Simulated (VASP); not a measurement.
# Ta3Ru (Fm-3m) in VASP: notebook

Runs on Ta3Ru. Level: PBEsol. Tasks: relaxation of cell and atoms, single point.

All numbers are computed with VASP 6.6.1; they aren't measurements. Logs are shortened: lines on timing, memory, paths and dates and some standing lists are left out, and cuts for length are marked.

**1. The cell of the first run**

Symmetry: Fm-3m, No. 225, cubic system. Conventional cell: a = 6.437 Å, b = 6.437 Å, c = 6.437 Å, α = 90.00°, β = 90.00°, γ = 90.00°. Within 3.7 Å of Ta (site symmetry -43m) lie 10 Ta at 2.79 to 3.22 Å and 4 Ru at 2.79 Å. Within 3.7 Å of Ta (site symmetry m-3m) lie 8 Ta at 2.79 Å and 6 Ru at 3.22 Å. Within 3.7 Å of Ru (site symmetry m-3m) lie 14 Ta at 2.79 to 3.22 Å.

**2. Relaxation of cell and atoms, PBEsol**

INCAR

```
SYSTEM = Ta3Ru
PREC = Accurate
ENCUT = 600
EDIFF = 1E-6
ISMEAR = 0
SIGMA = 0.1
LREAL = .False.
LASPH = .True.
NELM = 60
ALGO = Fast
ISIF = 3
LWAVE = .False.
LCHARG = .False.
GGA = PS
IBRION = 2
NSW = 100
EDIFFG = -0.005
```

KPOINTS

```
Automatic mesh
0
Gamma
  12 12 12
  0 0 0
```

POSCAR

```
Ta3Ru
1.0
    0.0000000000      3.2182866100      3.2182866100
    3.2182866100      0.0000000000      3.2182866100
    3.2182866100      3.2182866100      0.0000000000
Ta Ru
3 1
Direct
    0.2500000000      0.2500000000      0.2500000000
    0.7500000000      0.7500000000      0.7500000000
    0.5000000000      0.5000000000      0.5000000000
    0.0000000000      0.0000000000      0.0000000000
```

Potentials or basis: VASP PAW PBE potentials, release 64 (Ta_pv, Ru_pv).

The run is started by

```bash
$ cat potpaw_PBE.64/Ta_pv/POTCAR potpaw_PBE.64/Ru_pv/POTCAR > POTCAR
$ mpirun -np 1 vasp_std > vasp.out
```

OUTCAR:

```text
SYSTEM = Ta3Ru
   PREC = Accurate
   ENCUT = 600
   EDIFF = 1E-6
   ISMEAR = 0
   LREAL = .False.
   LASPH = .True.
   NELM = 60
   ISIF = 3
   GGA = PS
   IBRION = 2
   NSW = 100
   EDIFFG = -0.005

 ion  position               nearest neighbor table
   1  0.250  0.250  0.250-   4 2.79   4 2.79   4 2.79   3 2.79   4 2.79   3 2.79   3 2.79   3 2.79
                             2 3.22   2 3.22   2 3.22   2 3.22   2 3.22   2 3.22
   2  0.750  0.750  0.750-   3 2.79   3 2.79   3 2.79   3 2.79   4 2.79   4 2.79   4 2.79   4 2.79
                             1 3.22   1 3.22   1 3.22   1 3.22   1 3.22   1 3.22
   3  0.500  0.500  0.500-   1 2.79   1 2.79   1 2.79   1 2.79   2 2.79   2 2.79   2 2.79   2 2.79
                             4 3.22   4 3.22   4 3.22   4 3.22   4 3.22   4 3.22
   4  0.000  0.000  0.000-   2 2.79   2 2.79   2 2.79   1 2.79   2 2.79   1 2.79   1 2.79   1 2.79
                             3 3.22   3 3.22   3 3.22   3 3.22   3 3.22   3 3.22

  LATTYP: Found a face centered cubic cell.
 ALAT       =     6.4365732200

  Lattice vectors:

 A1 = (   0.0000000000,   3.2182866100,   3.2182866100)
 A2 = (   3.2182866100,   0.0000000000,   3.2182866100)
 A3 = (   3.2182866100,   3.2182866100,   0.0000000000)

Analysis of symmetry for initial positions (statically):
=====================================================================
 Subroutine PRICEL returns:
 Original cell was already a primitive cell.

 Routine SETGRP: Setting up the symmetry group for a
 face centered cubic supercell.

 Subroutine GETGRP returns: Found 48 space group operations
 (whereof 48 operations were pure point group operations)
 out of a pool of 48 trial point group operations.

The static configuration has the point symmetry O_h .

Analysis of symmetry for dynamics (positions and initial velocities):
=====================================================================
 Subroutine PRICEL returns:
 Original cell was already a primitive cell.

 Routine SETGRP: Setting up the symmetry group for a
 face centered cubic supercell.

 Subroutine GETGRP returns: Found 48 space group operations
 (whereof 48 operations were pure point group operations)
 out of a pool of 48 trial point group operations.

The dynamic configuration has the point symmetry O_h .

 Subroutine INISYM returns: Found 48 space group operations
 (whereof 48 operations are pure point group operations),
 and found     1 'primitive' translations

----------------------------------------------------------------------------------------

                                     Primitive cell

  volume of cell :      66.6660

  direct lattice vectors                    reciprocal lattice vectors
     0.000000000  3.218286610  3.218286610    -0.155362173  0.155362173  0.155362173
     3.218286610  0.000000000  3.218286610     0.155362173 -0.155362173  0.155362173
     3.218286610  3.218286610  0.000000000     0.155362173  0.155362173 -0.155362173

  length of vectors
     4.551344571  4.551344571  4.551344571     0.269095177  0.269095177  0.269095177

  position of ions in fractional coordinates (direct lattice)
     0.250000000  0.250000000  0.250000000
     0.750000000  0.750000000  0.750000000
     0.500000000  0.500000000  0.500000000
     0.000000000  0.000000000  0.000000000

  ion indices of the primitive-cell ions
   primitive index   ion index
                 1           1
                 2           2
                 3           3
                 4           4

----------------------------------------------------------------------------------------

 KPOINTS: Automatic mesh

Automatic generation of k-mesh.
 Grid dimensions read from file:
 generate k-points for:   12   12   12

 Generating k-lattice:

  Cartesian coordinates                     Fractional coordinates (reciprocal lattice)
    -0.012946848  0.012946848  0.012946848     0.083333333  0.000000000  0.000000000
     0.012946848 -0.012946848  0.012946848     0.000000000  0.083333333  0.000000000
     0.012946848  0.012946848 -0.012946848     0.000000000  0.000000000  0.083333333

  Length of vectors
     0.022424598  0.022424598  0.022424598

  Shift w.r.t. Gamma in fractional coordinates (k-lattice)
     0.000000000  0.000000000  0.000000000

 Subroutine IBZKPT returns following result:
 ===========================================

 Found     72 irreducible k-points:

 Following reciprocal coordinates:
            Coordinates               Weight
  0.000000  0.000000  0.000000      1.000000
  0.083333  0.000000  0.000000      8.000000
  0.166667  0.000000  0.000000      8.000000
  0.250000  0.000000  0.000000      8.000000
  0.333333  0.000000  0.000000      8.000000
  0.416667  0.000000  0.000000      8.000000
[... 16 lines left out ...]
  0.500000  0.166667  0.000000     24.000000
 -0.416667  0.166667  0.000000     24.000000
 [... further k-points ...]
   k-points           NKPTS =     72   k-points in BZ     NKDIM =     72   number of bands    NBANDS=     28
   number of dos      NEDOS =    301   number of ions     NIONS =      4
   total plane-waves  NPLWV =  46656
   dimension x,y,z NGX =    36 NGY =   36 NGZ =   36
   dimension x,y,z NGXF=    72 NGYF=   72 NGZF=   72
   ions per type =               3   1
   NGX,Y,Z   is equivalent  to a cutoff of  13.15, 13.15, 13.15 a.u.
   NGXF,Y,Z  is equivalent  to a cutoff of  26.30, 26.30, 26.30 a.u.
 SYSTEM =  Ta3Ru
   PREC   = accura    normal or accurate (medium, high low for compatibility)
   ISTART =      0    job   : 0-new  1-cont  2-samecut
   ICHARG =      2    charge: 1-file 2-atom 10-const
   ISPIN  =      1    spin polarized calculation?
   LNONCOLLINEAR =      F non collinear calculations
   LSORBIT =      F    spin-orbit coupling
   LASPH  =      T    aspherical Exc in radial PAW
   ENCUT  =  600.0 eV  44.10 Ry    6.64 a.u.   9.09  9.09  9.09*2*pi/ulx,y,z
   NELM   =     60;   NELMIN=  2; NELMDL= -5     # of ELM steps
   EDIFF  = 0.1E-05   stopping-criterion for ELM
   LREAL  =      F    real-space projection
   EDIFFG = -.5E-02   stopping-criterion for IOM
   NSW    =    100    number of steps for IOM
   IBRION =      2    ionic relax: 0-MD 1-quasi-New 2-CG
   NFREE  =      1    steps in history (QN), initial steepest desc. (CG)
   ISIF   =      3    stress and relaxation
   ISYM   =      2    0-nonsym 1-usesym 2-fastsym
   POTIM  = 0.5000    time-step for ionic-motion
   TEBEG  =    0.0;   TEEND  =   0.0 temperature during run
   PSTRESS=    0.0 pullay stress
   NELECT =      47.0000    total number of electrons
   NUPDOWN=      -1.0000    fix difference up-down
   EMIN   =  10.00;   EMAX   =-10.00  energy-range for DOS
   EFERMI =   0.00;   METHOD = LEGACY
   ISMEAR =     0;   SIGMA  =   0.10  broadening in eV -4-tet -1-fermi 0-gaus
   EFERMI_NEDOS =   21; number of points for ismear=-14 and -15
   IALGO  =     68    algorithm
   IMIX   =      4    mixing-type and parameters
     AMIX     =   0.40;   BMIX     =  1.00
     AMIX_MAG =   1.60;   BMIX_MAG =  1.00
  volume/ion in A,a.u.               =      16.67       112.47
  Fermi-wavevector in a.u.,A,eV,Ry     =   1.457044  2.753414 28.884867  2.122978
  Thomas-Fermi vector in A             =   2.573892
   LORBIT       =      0    0 simple, 1 ext, 2 COOP (PROOUT), +10 PAW based schemes
   GGA     = PS    functional components
   LHFCALC =     F    Hartree Fock is set to
   AEXX    =    0.0000 exact exchange contribution
   IVDW    =     0    specifies the selected vdW correction
   LEPSILON=     F    determine dielectric tensor
   LRPA    =     F    only Hartree local field effects (RPA)
 conjugate gradient relaxation of ions
 non-spin polarized calculation
 RMM-DIIS sequential band-by-band and
 Gauss-broadening in eV      SIGMA  =   0.10
  energy-cutoff  :      600.00
  volume of cell :       66.67
 maximum number of plane-waves:      2252
   NGX = 19   NGY = 19   NGZ = 19

--------------------------------------- Ionic step        1  -------------------------------------------

 number of electron      46.9999999 magnetization

 Free energy of the ion-electron system (eV)
  ---------------------------------------------------
  ext. energy  EPLUGINS =         0.00000000
  ---------------------------------------------------
  free energy    TOTEN  =       -48.67150170 eV

  energy without entropy =      -48.66260170  energy(sigma->0) =      -48.66705170

------------------------ aborting loop because EDIFF is reached ----------------------------------------

  FORCE on cell =-STRESS in cart. coord.  units (eV):
  Direction    XX          YY          ZZ          XY          YZ          ZX
  --------------------------------------------------------------------------------------
  -------------------------------------------------------------------------------------
  Total       -1.9332242     -1.9332242     -1.9332242      0.0000000      0.0000000      0.0000000
  in kB      -46.4610109    -46.4610109    -46.4610109      0.0000000      0.0000000      0.0000000
  external PRESSURE =     -46.4610109 kB  Pullay stress =       0.0000000 kB
[... 99 lines left out ...]
  energy  without entropy=      -48.6825916134  energy(sigma->0) =      -48.68670450

--------------------------------------- Ionic step        4  -------------------------------------------

 number of electron      46.9999999 magnetization

 Free energy of the ion-electron system (eV)
  ---------------------------------------------------
  ext. energy  EPLUGINS =         0.00000000
  ---------------------------------------------------
  free energy    TOTEN  =       -48.69082410 eV

  energy without entropy =      -48.68261450  energy(sigma->0) =      -48.68671930

 E-fermi :   7.3342     XC(G=0): -13.2291

 val. band max:        7.3254609001   @ k =   0.5000   0.4167   0.0833
 cond. band min:       7.3349728153   @ k =   0.5000   0.4167   0.0000
 fundamental gap:      0.0095119152
 Fermi energy:         7.3342159478

 k-point     1 :       0.0000    0.0000    0.0000
  band No.  band energies     occupation
      1     -35.4174      2.00000
      2     -35.4174      2.00000
      3     -35.4174      2.00000
      4     -26.7801      2.00000
      5     -26.7801      2.00000
      6     -26.7801      2.00000
[... 733 lines left out ...]
     27       9.3697      0.00000
     28       9.4716      0.00000

 [... further k-points ...]

------------------------ aborting loop because EDIFF is reached ----------------------------------------

  FORCE on cell =-STRESS in cart. coord.  units (eV):
  Direction    XX          YY          ZZ          XY          YZ          ZX
  --------------------------------------------------------------------------------------
  -------------------------------------------------------------------------------------
  Total       -0.0009487     -0.0009487     -0.0009487     -0.0000000     -0.0000000     -0.0000000
  in kB       -0.0232587     -0.0232587     -0.0232587     -0.0000000     -0.0000000     -0.0000000
  external PRESSURE =      -0.0232587 kB  Pullay stress =       0.0000000 kB
[... 19 lines left out ...]
  FREE ENERGIE OF THE ION-ELECTRON SYSTEM (eV)
  ---------------------------------------------------
  free  energy   TOTEN  =       -48.6908240971 eV

  energy  without entropy=      -48.6826145004  energy(sigma->0) =      -48.68671930

 reached required accuracy - stopping structural energy minimisation
```

Run time: 3.2 min. Hardware: 1 thread of Intel Xeon 6975P-C (Granite Rapids), shared host; peak memory 0.32 GiB.

Results:

```
Free energy                           : -48.6908 eV
Relaxed volume                        : 16.34 Å³/atom
Relaxed cell                          : a = 4.521 Å, b = 4.521 Å, c = 4.521 Å, α = 60.00°, β = 60.00°, γ = 60.00°
Space group after relaxing (to 0.1 Å) : Fm-3m (No. 225)
Energy gained by relaxing             : 4.8 meV/atom
Ionic steps                           : 4
Pressure after relaxing               : 0.0 GPa
Band gap on the k mesh                : zero (an odd number of electrons rules out a gap without spin polarisation)
```

Step by step:
| step | energy change (eV) | largest force (eV/Å) | pressure (GPa) | volume (Å³) |
| --- | --- | --- | --- | --- |
| 1 | 0.0000 | 0.0000 | -4.65 | 66.67 |
| 2 | 0.1152 | 0.0000 | 13.87 | 62.11 |
| 3 | -0.0193 | 0.0000 | -0.12 | 65.38 |
| 4 | -0.0193 | 0.0000 | 0.00 | 65.35 |

Final structure:
```
CELL_PARAMETERS angstrom
0.00000 3.19702 3.19702
3.19702 0.00000 3.19702
3.19702 3.19702 0.00000
ATOMIC_POSITIONS crystal
Ta 0.25000 0.25000 0.25000
Ta 0.75000 0.75000 0.75000
Ta 0.50000 0.50000 0.50000
Ru 0.00000 0.00000 0.00000
```

Levels at points of the mesh, in eV from the Fermi level:
| k point | band 20 | band 21 | band 22 | band 23 | band 24 | band 25 | band 26 | band 27 | band 28 |
| --- | --- | --- | --- | --- | --- | --- | --- | --- | --- |
| (0.00, 0.00, 0.00) | -1.86 | -1.86 | -0.17 | -0.17 | -0.17 | 1.01 | 1.01 | 4.66 | 4.66 |
| (0.50, 0.00, 0.00) | -2.32 | -2.32 | -1.93 | -1.50 | -1.50 | 1.73 | 1.73 | 2.72 | 2.72 |
| (0.50, 0.50, 0.00) | -1.54 | -0.22 | -0.22 | 0.41 | 0.81 | 0.81 | 0.88 | 1.61 | 1.61 |

Caveat: the PAW data sets were made with another functional, which shifts forces and pressure a little; spin-orbit coupling is left out, which moves the levels of the heavy elements.

**3. Single point, PBEsol**

This run uses another cell than the first one, of 16.32 Å³/atom.

INCAR

```
  PREC = Accurate
  ENCUT = 520
  EDIFF = 1E-6
  ISMEAR = 0
  SIGMA = 0.15
  LREAL = F
  LASPH = T
  NELM = 100
  ALGO = Fast
  ISIF = 2
  LWAVE = F
  LCHARG = F
  GGA = PS
  NBANDS = 32
```

KPOINTS

```
regular mesh
0
Gamma
  14 14 14
```

POSCAR

```
Ta3Ru
1.0
    0.0000000000      3.1961400295      3.1961400295
    3.1961400295      0.0000000000      3.1961400295
    3.1961400295      3.1961400295      0.0000000000
Ta Ru
3 1
Direct
    0.2500000000      0.2500000000      0.2500000000
    0.7500000000      0.7500000000      0.7500000000
    0.5000000000      0.5000000000      0.5000000000
    0.0000000000      0.0000000000      0.0000000000
```

Potentials or basis: VASP PAW PBE potentials, release 64 (Ta_pv, Ru_pv).

The run is started by

```bash
$ cat potpaw_PBE.64/Ta_pv/POTCAR potpaw_PBE.64/Ru_pv/POTCAR > POTCAR
$ mpirun -np 1 vasp_std > vasp.out
```

Wall time 2 min (1 thread of Intel Xeon 6975P-C (Granite Rapids), shared host); peak memory 0.33 GiB.

The run converged. Its results:

| Property | Result |
| --- | --- |
| Free energy | -48.6924 eV |
| Pressure | 0.3 GPa |
| Band gap on the k mesh | zero (an odd number of electrons rules out a gap without spin polarisation) |

Levels at points of the mesh, in eV from the Fermi level:
```
           k point  band 20  band 21  band 22  band 23  band 24  band 25  band 26  band 27  band 28  band 29
(0.00, 0.00, 0.00)    -1.85    -1.85    -0.16    -0.16    -0.16     1.02     1.02     4.67     4.67     5.15
(0.50, 0.00, 0.00)    -2.31    -2.31    -1.92    -1.49    -1.49     1.74     1.74     2.73     2.73     3.23
(0.50, 0.50, 0.00)    -1.53    -0.22    -0.22     0.42     0.82     0.82     0.89     1.63     1.63     2.87
```

Caveat: the PAW data sets were made with another functional, which shifts forces and pressure a little; spin-orbit coupling is left out, which moves the levels of the heavy elements.
